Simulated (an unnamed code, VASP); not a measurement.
# Cross-check of BeTe between VASP and the unnamed code

One calculation is typed for both programs; each brings its own data sets. How far apart do they land? The cell is taken from a series of runs on this material, whose earlier steps may have relaxed, scaled, displaced or heated it; both programs get it as it stands.

Program: the unnamed code. Level of theory: plane waves, with VASP 6.6.1 beside it; BLYP. Results are calculated unless marked as measured.

### Step 1. Starting point

Symmetry: F-43m, No. 216, cubic system. The conventional cell has a = 5.663 Å, b = 5.663 Å, c = 5.663 Å, α = 90.00°, β = 90.00°, γ = 90.00°. Be has 4 Te at 2.45 Å nearest. Te has 4 Be at 2.45 Å nearest. Farther neighbours and most contacts between anions are not listed.

Coordinates:

```cif
data_structure
_symmetry_space_group_name_H-M 'F-43m'
_symmetry_Int_Tables_number 216
_cell_length_a 5.6629
_cell_length_b 5.6629
_cell_length_c 5.6629
_cell_angle_alpha 90.000
_cell_angle_beta 90.000
_cell_angle_gamma 90.000
_cell_volume 181.60
loop_
_atom_site_label
_atom_site_type_symbol
_atom_site_symmetry_multiplicity
_atom_site_Wyckoff_symbol
_atom_site_fract_x
_atom_site_fract_y
_atom_site_fract_z
_atom_site_occupancy
Be1 Be 4 a 0.00000 0.00000 0.00000 1
Te1 Te 4 c 0.25000 0.25000 0.25000 1
```

### Step 2. VASP: relaxation of cell and atoms, BLYP

The relaxed volume is the usual yardstick between codes: in a stiff, nearly cubic crystal its relative difference is about their pressure difference at one cell divided by the bulk modulus.

Lines of VASP's logs that name or quote its potential files are left out.

INCAR reads:

```
SYSTEM = BeTe
PREC = Accurate ; ENCUT = 600
EDIFF = 1E-6 ; ISMEAR = 0
SIGMA = 0.02 ; LREAL = .FALSE.
LASPH = .TRUE. ; NELM = 60
ALGO = Normal ; ISIF = 3
LWAVE = .FALSE. ; LCHARG = .FALSE.
GGA = B5 ; ALDAX = 1.0
AGGAX = 1.0 ; AGGAC = 1.0
ALDAC = 0.0 ; IBRION = 2
NSW = 80 ; EDIFFG = -0.005
```

POSCAR reads:

```
BeTe
1.0
    0.0000000000      2.8314587876      2.8314587876
    2.8314587876      0.0000000000      2.8314587876
    2.8314587876      2.8314587876      0.0000000000
Be Te
1 1
Direct
    0.0000000000      0.0000000000      0.0000000000
    0.7500000000      0.7500000000      0.7500000000
```

KPOINTS reads:

```
regular mesh
0
G
  8 8 8
  0 0 0
```

Potentials, in the order of the species: Be and Te (PBE family, release 64).

Command:

```bash
$ mpirun -np 1 vasp_std > vasp.out
```

Numbers of over 12 decimals in the logs are rounded to 6 here.

What it wrote:

```text
[banner, memory and clock lines left out]
POSCAR found type information on POSCAR BeTe
 POSCAR found :  2 types and       2 ions
|                                                                             |
|                                                                             |
|     You enforced a specific xc type in the INCAR file but a different       |
|     [... a line on the potential file left out ...]
|     I HOPE YOU KNOW WHAT YOU ARE DOING!                                     |
|                                                                             |

 LDA part: xc-table for (Slater(with rela. corr.)+VWN5), standard interpolation
 POSCAR, INCAR and KPOINTS ok, starting setup
 FFT: planning ... GRIDC
 FFT: planning ... GRID_SOFT
 FFT: planning ... GRID
 WAVECAR not read
 entering main loop
N       E                     dE             d eps       ncg     rms          rms(c)
DAV:   1     0.236090636537E+02    0.23609E+02   -0.36043E+03   464   0.897E+02
DAV:   2    -0.592115993165E+01   -0.29530E+02   -0.28289E+02   648   0.104E+02
DAV:   3    -0.673470672237E+01   -0.81355E+00   -0.81355E+00   592   0.229E+01
DAV:   4    -0.674160780348E+01   -0.69011E-02   -0.69011E-02   704   0.206E+00
DAV:   5    -0.674161879728E+01   -0.10994E-04   -0.10994E-04   608   0.856E-02    0.405E+00
DAV:   6    -0.663557267784E+01    0.10605E+00   -0.14909E-01   568   0.207E+00    0.245E+00
DAV:   7    -0.660128494718E+01    0.34288E-01   -0.15635E-01   640   0.228E+00    0.416E-01
DAV:   8    -0.660225776887E+01   -0.97282E-03   -0.53295E-03   504   0.576E-01    0.801E-02
DAV:   9    -0.660248907168E+01   -0.23130E-03   -0.36320E-04   632   0.171E-01    0.246E-02
DAV:  10    -0.660250245210E+01   -0.13380E-04   -0.47778E-05   552   0.428E-02    0.195E-02
DAV:  11    -0.660250304641E+01   -0.59431E-06   -0.27290E-06   608   0.129E-02
   1 F= -.66025030E+01 E0= -.66025030E+01  d E =-.660250E+01
       N       E                     dE             d eps       ncg     rms          rms(c)
DAV:   1    -0.669133131272E+01   -0.88829E-01   -0.13962E+00   480   0.605E+00    0.127E+00
DAV:   2    -0.663491353507E+01    0.56418E-01   -0.13829E-01   480   0.205E+00    0.621E-01
DAV:   3    -0.662269864352E+01    0.12215E-01   -0.54524E-02   520   0.116E+00    0.284E-01
DAV:   4    -0.662202098766E+01    0.67766E-03   -0.13626E-03   576   0.278E-01    0.228E-01
DAV:   5    -0.662158263077E+01    0.43836E-03   -0.77837E-04   576   0.167E-01    0.538E-02
DAV:   6    -0.662158464616E+01   -0.20154E-05   -0.31302E-05   488   0.377E-02    0.172E-02
DAV:   7    -0.662158379190E+01    0.85426E-06   -0.28103E-06   504   0.115E-02
   2 F= -.66215838E+01 E0= -.66215838E+01  d E =-.190807E-01
       N       E                     dE             d eps       ncg     rms          rms(c)
DAV:   1    -0.662325316382E+01   -0.16685E-02   -0.25281E-02   488   0.825E-01    0.175E-01
DAV:   2    -0.662223650556E+01    0.10167E-02   -0.24547E-03   480   0.266E-01    0.849E-02
DAV:   3    -0.662202219555E+01    0.21431E-03   -0.96121E-04   512   0.154E-01    0.415E-02
DAV:   4    -0.662201194343E+01    0.10252E-04   -0.24523E-05   576   0.371E-02    0.326E-02
DAV:   5    -0.662200587700E+01    0.60664E-05   -0.15042E-05   576   0.230E-02    0.716E-03
DAV:   6    -0.662200572012E+01    0.15689E-06   -0.61454E-07   248   0.538E-03
   3 F= -.66220057E+01 E0= -.66220057E+01  d E =-.195027E-01
[... lines that VASP prints between these steps are left out, but for these:]
 reached required accuracy - stopping structural energy minimisation
```

OUTCAR, selected parts (step 2):

```text
 ion  position               nearest neighbor table
   1  0.000  0.000  0.000-   2 2.45   2 2.45   2 2.45   2 2.45
   2  0.750  0.750  0.750-   1 2.45   1 2.45   1 2.45   1 2.45

----------------------------------------------------------------------------------------

  volume of cell :      45.4005

  direct lattice vectors                    reciprocal lattice vectors
     0.000000000  2.831458788  2.831458788    -0.176587419  0.176587419  0.176587419
     2.831458788  0.000000000  2.831458788     0.176587419 -0.176587419  0.176587419
     2.831458788  2.831458788  0.000000000     0.176587419  0.176587419 -0.176587419

 Following reciprocal coordinates:
            Coordinates               Weight
  0.000000  0.000000  0.000000      1.000000
  0.125000  0.000000  0.000000      8.000000
  0.250000  0.000000  0.000000      8.000000
  0.375000  0.000000  0.000000      8.000000
  0.500000  0.000000  0.000000      4.000000
  0.125000  0.125000  0.000000      6.000000
  0.250000  0.125000  0.000000     24.000000
  0.375000  0.125000  0.000000     24.000000
  0.500000  0.125000  0.000000     24.000000
 -0.375000  0.125000  0.000000     24.000000
 -0.250000  0.125000  0.000000     24.000000
 -0.125000  0.125000  0.000000     12.000000
  0.250000  0.250000  0.000000      6.000000
  0.375000  0.250000  0.000000     24.000000
  0.500000  0.250000  0.000000     24.000000
 -0.375000  0.250000  0.000000     24.000000
 -0.250000  0.250000  0.000000     12.000000
  0.375000  0.375000  0.000000      6.000000
  0.500000  0.375000  0.000000     24.000000
 -0.375000  0.375000  0.000000     12.000000
  0.500000  0.500000  0.000000      3.000000
  0.375000  0.250000  0.125000     24.000000
  0.500000  0.250000  0.125000     48.000000
 -0.375000  0.250000  0.125000     24.000000
 [... further k-points ...]
   k-points           NKPTS =     29   k-points in BZ     NKDIM =     29   number of bands    NBANDS=      8
   number of dos      NEDOS =    301   number of ions     NIONS =      2
[...]
2       1.7505      2.00000
      3       4.1840      2.00000
      4       4.1840      2.00000
      5       8.0702      0.00000
      6       9.3445      0.00000
      7       9.3445      0.00000
      8      11.5383      0.00000

 k-point     4 :       0.3750    0.0000    0.0000
  band No.  band energies     occupation
      1      -6.1228      2.00000
      2       0.3176      2.00000
      3       3.8780      2.00000
      4       3.8780      2.00000
      5       7.8836      0.00000
      6       9.5217      0.00000
      7       9.5217      0.00000
      8      12.7395      0.00000

 k-point     5 :       0.5000    0.0000    0.0000
  band No.  band energies     occupation
      1      -5.8989      2.00000
      2      -0.2471      2.00000
      3       3.7671      2.00000
      4       3.7671      2.00000
      5       7.8165      0.00000
      6       9.5170      0.00000
      7       9.5170      0.00000
      8      12.8386      0.00000

 k-point     6 :       0.1250    0.1250    0.0000
  band No.  band energies     occupation
      1      -6.8802      2.00000
      2       3.7376      2.00000
      3       4.2113      2.00000
      4       4.2113      2.00000
      5       8.1975      0.00000
      6       9.2564      0.00000
      7       9.3765      0.00000
      8       9.3765      0.00000

 [... further k-points ...]

------------------------ aborting loop because EDIFF is reached ----------------------------------------

  FORCE on cell =-STRESS in cart. coord.  units (eV):
  Direction    XX          YY          ZZ          XY          YZ          ZX
  --------------------------------------------------------------------------------------
  augment   -26.34439   -26.34439   -26.34439    -0.00001    -0.00001    -0.00001
  -------------------------------------------------------------------------------------
  Total        0.0013891      0.0013891      0.0013891     -0.0000000     -0.0000000     -0.0000000
  in kB        0.0466418      0.0466418      0.0466418     -0.0000000     -0.0000000     -0.0000000
  external PRESSURE =       0.0466418 kB  Pullay stress =       0.0000000 kB

 VOLUME and BASIS-vectors are now :
 -----------------------------------------------------------------------------
  energy-cutoff  :      600.00
  volume of cell :       47.72
      direct lattice vectors                 reciprocal lattice vectors
    -0.000000000  2.878794227  2.878794227    -0.173683827  0.173683827  0.173683827
     2.878794227  0.000000000  2.878794227     0.173683827 -0.173683827  0.173683827
     2.878794227  2.878794227  0.000000000     0.173683827  0.173683827 -0.173683827

 POSITION                                       TOTAL-FORCE (eV/Angst)
 -----------------------------------------------------------------------------------
      0.00000      0.00000      0.00000         0.000000      0.000000      0.000000
      4.31819      4.31819      4.31819        -0.000000     -0.000000     -0.000000
 -----------------------------------------------------------------------------------
    total drift:                               -0.000000     -0.000000     -0.000000

  FREE ENERGIE OF THE ION-ELECTRON SYSTEM (eV)
  ---------------------------------------------------
  free  energy   TOTEN  =        -6.6220057201 eV

  energy  without entropy=       -6.6220057201  energy(sigma->0) =       -6.62200572

 reached required accuracy - stopping structural energy minimisation

[... 18 further parts left out ...]
```

### Step 3. The unnamed code: relaxation of cell and atoms, BLYP

The unnamed code runs on its default PAW (the set named soft_2) files.

The same cell, functional (in two slightly different forms), mesh and smearing now go to the unnamed code, which takes its cutoff from its data sets.

input.yaml reads:

```yaml
crystal:
  lattice:
    - [0.0, 2.8314587876, 2.8314587876]
    - [2.8314587876, 0.0, 2.8314587876]
    - [2.8314587876, 2.8314587876, 0.0]
  atoms:
    - { symbol: Be, position: [0.0, 0.0, 0.0] }
    - { symbol: Te, position: [0.75, 0.75, 0.75] }
kpoints:
  mp_grid: { grid: [8, 8, 8] }
hamiltonian:
  xc: blyp
scf:
  occupations: { method: gaussian, width: 0.02 }
output:
  forces: true
  stress: true
  eigenvalues: true
relax:
  adjacent_minimum: "off"
  f_tol: 0.005
  max_steps: 60
  cell: { stress_tol: 0.03 }
```

Command:

```bash
$ dft run input.yaml --threads 4 --pin off --max-ram 8192MiB --backend cpu --events-out ev --progress --plain --runs-dir out
```

What it wrote:

```text
Engine: dft, aarch64-unknown-linux-gnu
Pseudopotentials: kind: paw
Pseudopotential: Be, paw, valence charge 2, recommended cutoff 420 eV (normal), Be.paw
Pseudopotential: Te, paw, valence charge 16, recommended cutoff 420 eV (normal), Te.paw
Functional definition: BLYP
  parameter beta = 0.0042
  parameter a = 0.04918
  parameter b = 0.132
  parameter c = 0.2533
  parameter d = 0.349
  exchange = b88_x(beta = beta)
  correlation = lyp_c(a = a, b = b, c = c, d = d)
Crystal: 2 atoms, lattice volume = 45.401 Å³
Basis set: ecut = 420 eV, 893 PW (Γ), exchange–correlation on 54×54×54 points (8 copies of the dense FFT grid, shifted against one another)
Bands: 13, of which v1, the nominal top of the filled ones, is band 9 counted from 1 (8 counted from 0)
Symmetry: 24 space group operations
Space group: F-43m (ITA 216), of the structure as read, at distance tolerance 3.6e-5 Å
k-points: 29 of 512 (time reversal used)
Non-local potential: Be, projectors of the file, l = 0: 2, l = 1: 2, l = 2: 1
Non-local potential: Te, projectors of the file, l = 0: 2, l = 1: 2, l = 2: 2, l = 3: 2
PAW form: soft (Blöchl's): semilocal exchange-correlation on the pseudo side does not see the compensation charge
PAW frozen core: Be, regenerated for the run's functional, and the local potential with it (the file was generated under x = pbe(κ = 0.804, μ = 0.219515), c = pbe(β = 0.066725))
PAW frozen core: Te, regenerated for the run's functional, and the local potential with it (the file was generated under x = pbe(κ = 0.804, μ = 0.219515), c = pbe(β = 0.066725))
PAW one-centre angular grid: Be, 110 points (default); XC on 64 Gauss nodes
PAW one-centre angular grid: Te, 590 points (default); XC on 64 Gauss nodes
Initial density: superposition of atomic densities (neutral atoms: chi_scale 0, normalization atom), corrected by the library's trained network
Initial wavefunctions: pseudopotential atomic-orbital guess
Functional: x = b88, c = lyp
SCF iter   1: F=—  HF=-7091.004324 eV  |F-HF|=—  |Δ(HF+E_count)|=         —  Δρ=5.17e-3  dr2=1.76e-2  ethr=1.77e-3  ⟨swp⟩=7.0  Hψ=2513  notcnv=0
preconditioner: auto → none  [insulator: Δε(μ)=2.360 eV  Ē_g=10.327 eV  σ=0.020 eV  W_gap=1.00  n_scr=14 (ndim 8)  ℏωp=15.6 eV  f_vac=0.010  D(μ)=0.00/eV (n_scr^D=0)  ε∞_Penn≈3.3]
SCF iter   2: F=—  HF=-7090.998942 eV  |F-HF|=—  |Δ(HF+E_count)|=   5.38e-3  Δρ=1.96e-3  dr2=1.78e-3  ethr=9.79e-5  ⟨swp⟩=2.8  Hψ=829  notcnv=0
SCF iter   3: F=—  HF=-7090.998219 eV  |F-HF|=—  |Δ(HF+E_count)|=   7.24e-4  Δρ=6.15e-4  dr2=2.08e-4  ethr=9.91e-6  ⟨swp⟩=3.0  Hψ=754  notcnv=0
SCF iter   4: F=—  HF=-7090.998170 eV  |F-HF|=—  |Δ(HF+E_count)|=   4.88e-5  Δρ=9.67e-5  dr2=6.04e-6  ethr=1.16e-6  ⟨swp⟩=2.0  Hψ=477  notcnv=0
SCF iter   5: F=—  HF=-7090.998172 eV  |F-HF|=—  |Δ(HF+E_count)|=   1.99e-6  Δρ=2.28e-5  dr2=3.57e-7  ethr=3.35e-8  ⟨swp⟩=3.0  Hψ=644  notcnv=0
SCF iter   6: F=-7090.998172 eV  HF=-7090.998172 eV  |F-HF|=3.75e-8  |Δ(HF+E_count)|=   1.27e-7  Δρ=7.00e-6  dr2=4.07e-8  ethr=5.56e-10  ⟨swp⟩=6.0  Hψ=1689  notcnv=0
SCF 1 converged in 6 iterations: F = -7090.998172 eV  dr2 = 4.07e-8
  greatest PAW one-centre occupation: 0.999 electrons in one spin orbital (limit 2), on the Te atom at site 1 (counted from 0), in its partial waves of l = 2
relax step   1: F+E_penalty+E_count = -7090.99817175 eV  Δ(F+E_penalty+E_count) = +0.000e0 eV  max|allowed force component| = 1.579e-16 eV/Å  Δτ_max = 0.0000 Å  P = +2.565 GPa  Ω = 45.401 Å³  (6 SCF iters, dr2 threshold 1.00e-7 eV, accepted)
[...]
relax step   2: F+E_penalty+E_count = -7091.01205713 eV  Δ(F+E_penalty+E_count) = -1.389e-2 eV  max|allowed force component| = 6.708e-17 eV/Å  Δτ_max = 0.0000 Å  P = -0.817 GPa  Ω = 48.330 Å³  energy of the carried Pulay correction = -4.891e-4 eV  (5 SCF iters, dr2 threshold 2.00e-7 eV, accepted)
[...]
relax step   3: F+E_penalty+E_count = -7091.01422766 eV  Δ(F+E_penalty+E_count) = -2.171e-3 eV  max|allowed force component| = 5.970e-17 eV/Å  Δτ_max = 0.0000 Å  P = -0.057 GPa  Ω = 47.588 Å³  energy of the carried Pulay correction = -3.681e-4 eV  (4 SCF iters, dr2 threshold 2.00e-7 eV, accepted)
[...]
relax step   4: F+E_penalty+E_count = -7091.01424649 eV  Δ(F+E_penalty+E_count) = -1.882e-5 eV  max|allowed force component| = 4.510e-17 eV/Å  Δτ_max = 0.0000 Å  P = +0.001 GPa  Ω = 47.533 Å³  energy of the carried Pulay correction = -3.591e-4 eV  (4 SCF iters, dr2 threshold 8.20e-9 eV, accepted)
[...]
relax step   5: F+E_penalty+E_count = -7091.01462217 eV  Δ(F+E_penalty+E_count) = -3.757e-4 eV  max|allowed force component| = 6.245e-17 eV/Å  Δτ_max = 0.0000 Å  P = +0.002 GPa  Ω = 47.533 Å³  stress off target by 1.91e-3 GPa  SCF on the basis re-selected at this cell (its energy is not comparable with the rows above)  (5 SCF iters)
basis re-selected at this cell: Δ(F+E_penalty+E_count) = -3.757e-4 eV, ΔP = +0.001 GPa vs the last step (what re-selecting the basis moved, of the pressure what is left beyond the Pulay correction that the steps carried, after the strain that the cell walked since its last selection, with what the two solves' SCF thresholds leave and, on support functions, any second-order correction that the steps lacked; it is no measure of the basis error at this ecutwfc). The dense FFT grid was sized anew with the basis: this SCF ran on 30×30×30 points, the steps before it on 27×27×27, so part of this shift can come from that change (see relax.cell in the input reference). [rest of the remark cut]
SCF converged after 5 iterations
Free energy (F): -7091.014622 eV
Harris-Foulkes:  -7091.014622 eV  (|F-HF|=2.71e-10)
Internal energy: -7091.014622 eV  (E = F + TS)
E sigma→0 (E₀):  -7091.014622 eV
Fermi energy:    8.152269 eV
--- Per-component energies (eV) ---
  E_band       = -271.207109
  E_kinetic    = 199.872228
  E_local      = -1424.017712  (includes V_loc(G=0)·N_el)
  E_nonlocal   = -306.991015
  E_hartree    = 880.344517
  E_xc         = -140.654032
  E_vxc        = -120.205549  (∫ρ·V_xc dr)
  E_paw        = -4742.706635  (= ΣΔE_a)
  E_vpaw       = -380.553841  (= ΣTr[D̂ρ^β])
  E_aug_tail   = -0.000215  (compensation charges beyond the density's cutoff)
  E_ewald      = -1556.834087
  E_core_change = -0.027672  (= ΣΔE_core)
  E_smearing   = -0.000000  (= −TS)
  E_closure    = 0.000000  (closes the sum)
  Σ components = -7091.014622   (vs F -7091.014622, Δ=0.00e0)
--- Forces (eV/Å), atoms counted from 1 ---
  atom   1  Be    -0.00000000     0.00000000     0.00000000
  atom   2  Te     0.00000000     0.00000000     0.00000000
  max |Σ_I F_I| component: 1.53e-16 eV/Å
--- Stress (GPa, compression-positive) ---
        0.001910      -0.000000       0.000000
        0.000000       0.001910       0.000000
        0.000000       0.000000       0.001910
  P = ⅓ Tr σ = 0.0019 GPa (0.019 kbar)
--- Band table (eV; the first three rows and the last of 29) ---
  k-point 0: bands = [... 5 lower, -4.9173, 6.9636, 6.9636, 6.9636, 10.4634, 10.7397, 10.7397, 10.7397]
  k-point 1: bands = [... 5 lower, -4.7864, 5.7686, 6.7617, 6.7617, 10.4968, 11.0468, 11.0468, 11.8279]
  k-point 2: bands = [... 5 lower, -4.4298, 3.9348, 6.3732, 6.3732, 10.2666, 11.5539, 11.5539, 13.7420]
  k-point 28: bands = [... 5 lower, -3.3260, 2.7379, 3.6924, 4.1473, 12.4500, 12.5043, 12.7348, 12.9714]
--- Relaxed structure (4 steps of the walk, 4 accepted, 1 SCFs on fresh bases) ---
  F+E_penalty+E_count = -7091.01462217 eV   max|allowed force component| = 6.245e-17 eV/Å   (the final SCF, on the basis selected at the relaxed cell)
  cell:  # Å, volume = 47.5334 Å³
    - [0, 2.875121, 2.875121]
    - [2.875121, 0, 2.875121]
    - [2.875121, 2.875121, 0]
  atoms:
    - { symbol: Be, position: [0, 0, 0] }
    - { symbol: Te, position: [0.750000, 0.750000, 0.750000] }
```

The job ended after 5.5 s (4 threads of Arm Neoverse N1, shared host; peak memory 0.34 GiB).

### Step 4. Differences

Known differences besides the potentials themselves: the data sets hold 18 valence electrons in the unnamed code (on its default PAW (the set named soft_2) files) and 8 in VASP; the cutoff is 420 eV in the unnamed code and 600 eV in VASP; the unnamed code makes its cores anew for this functional, VASP keeps those of its PBE data sets; VASP's log shows a relativistic correction to its local exchange, the unnamed code's none; the unnamed code adds a Pulay correction to the stress that steers its cell, VASP none. Total energies have different zeros and are not compared.

The two programs side by side:

```
                                         quantity  unnamed  VASP  difference
                                      volume (Å³)   47.53  47.72     -0.38 %
edge a after relaxation, in the typed setting (Å)   4.066  4.071     -0.13 %
```

### Step 5. Outcome

- difference in volume (relaxation of cell and atoms, BLYP): -0.38 %

**Reading.** The difference in volume is -0.38 % (relaxation of cell and atoms, BLYP), within the 1.2 % picked in this series as the mark of a large difference, as far as the stopping tolerances let one tell. The data sets hold unlike numbers of valence electrons (18 in the unnamed code and 8 in VASP), so part of the differences may come from the potentials. How closely two codes agree says nothing of how well the functional describes the real material.

[Lines on the potential files, build, host, timing and source positions are cut from VASP's logs without a mark.]

[Logs are printed without paths, hosts, clocks, repeated set-up lines and the standing remarks that a program may print on its own settings, such as how far it seeks lower states.]

[Hosts, paths, dates, database ids (printed as entryN), source tags and the programs' standing remarks are cut or masked in the printed files.]

[VASP runs that did not converge can be left out without a line of their own.]
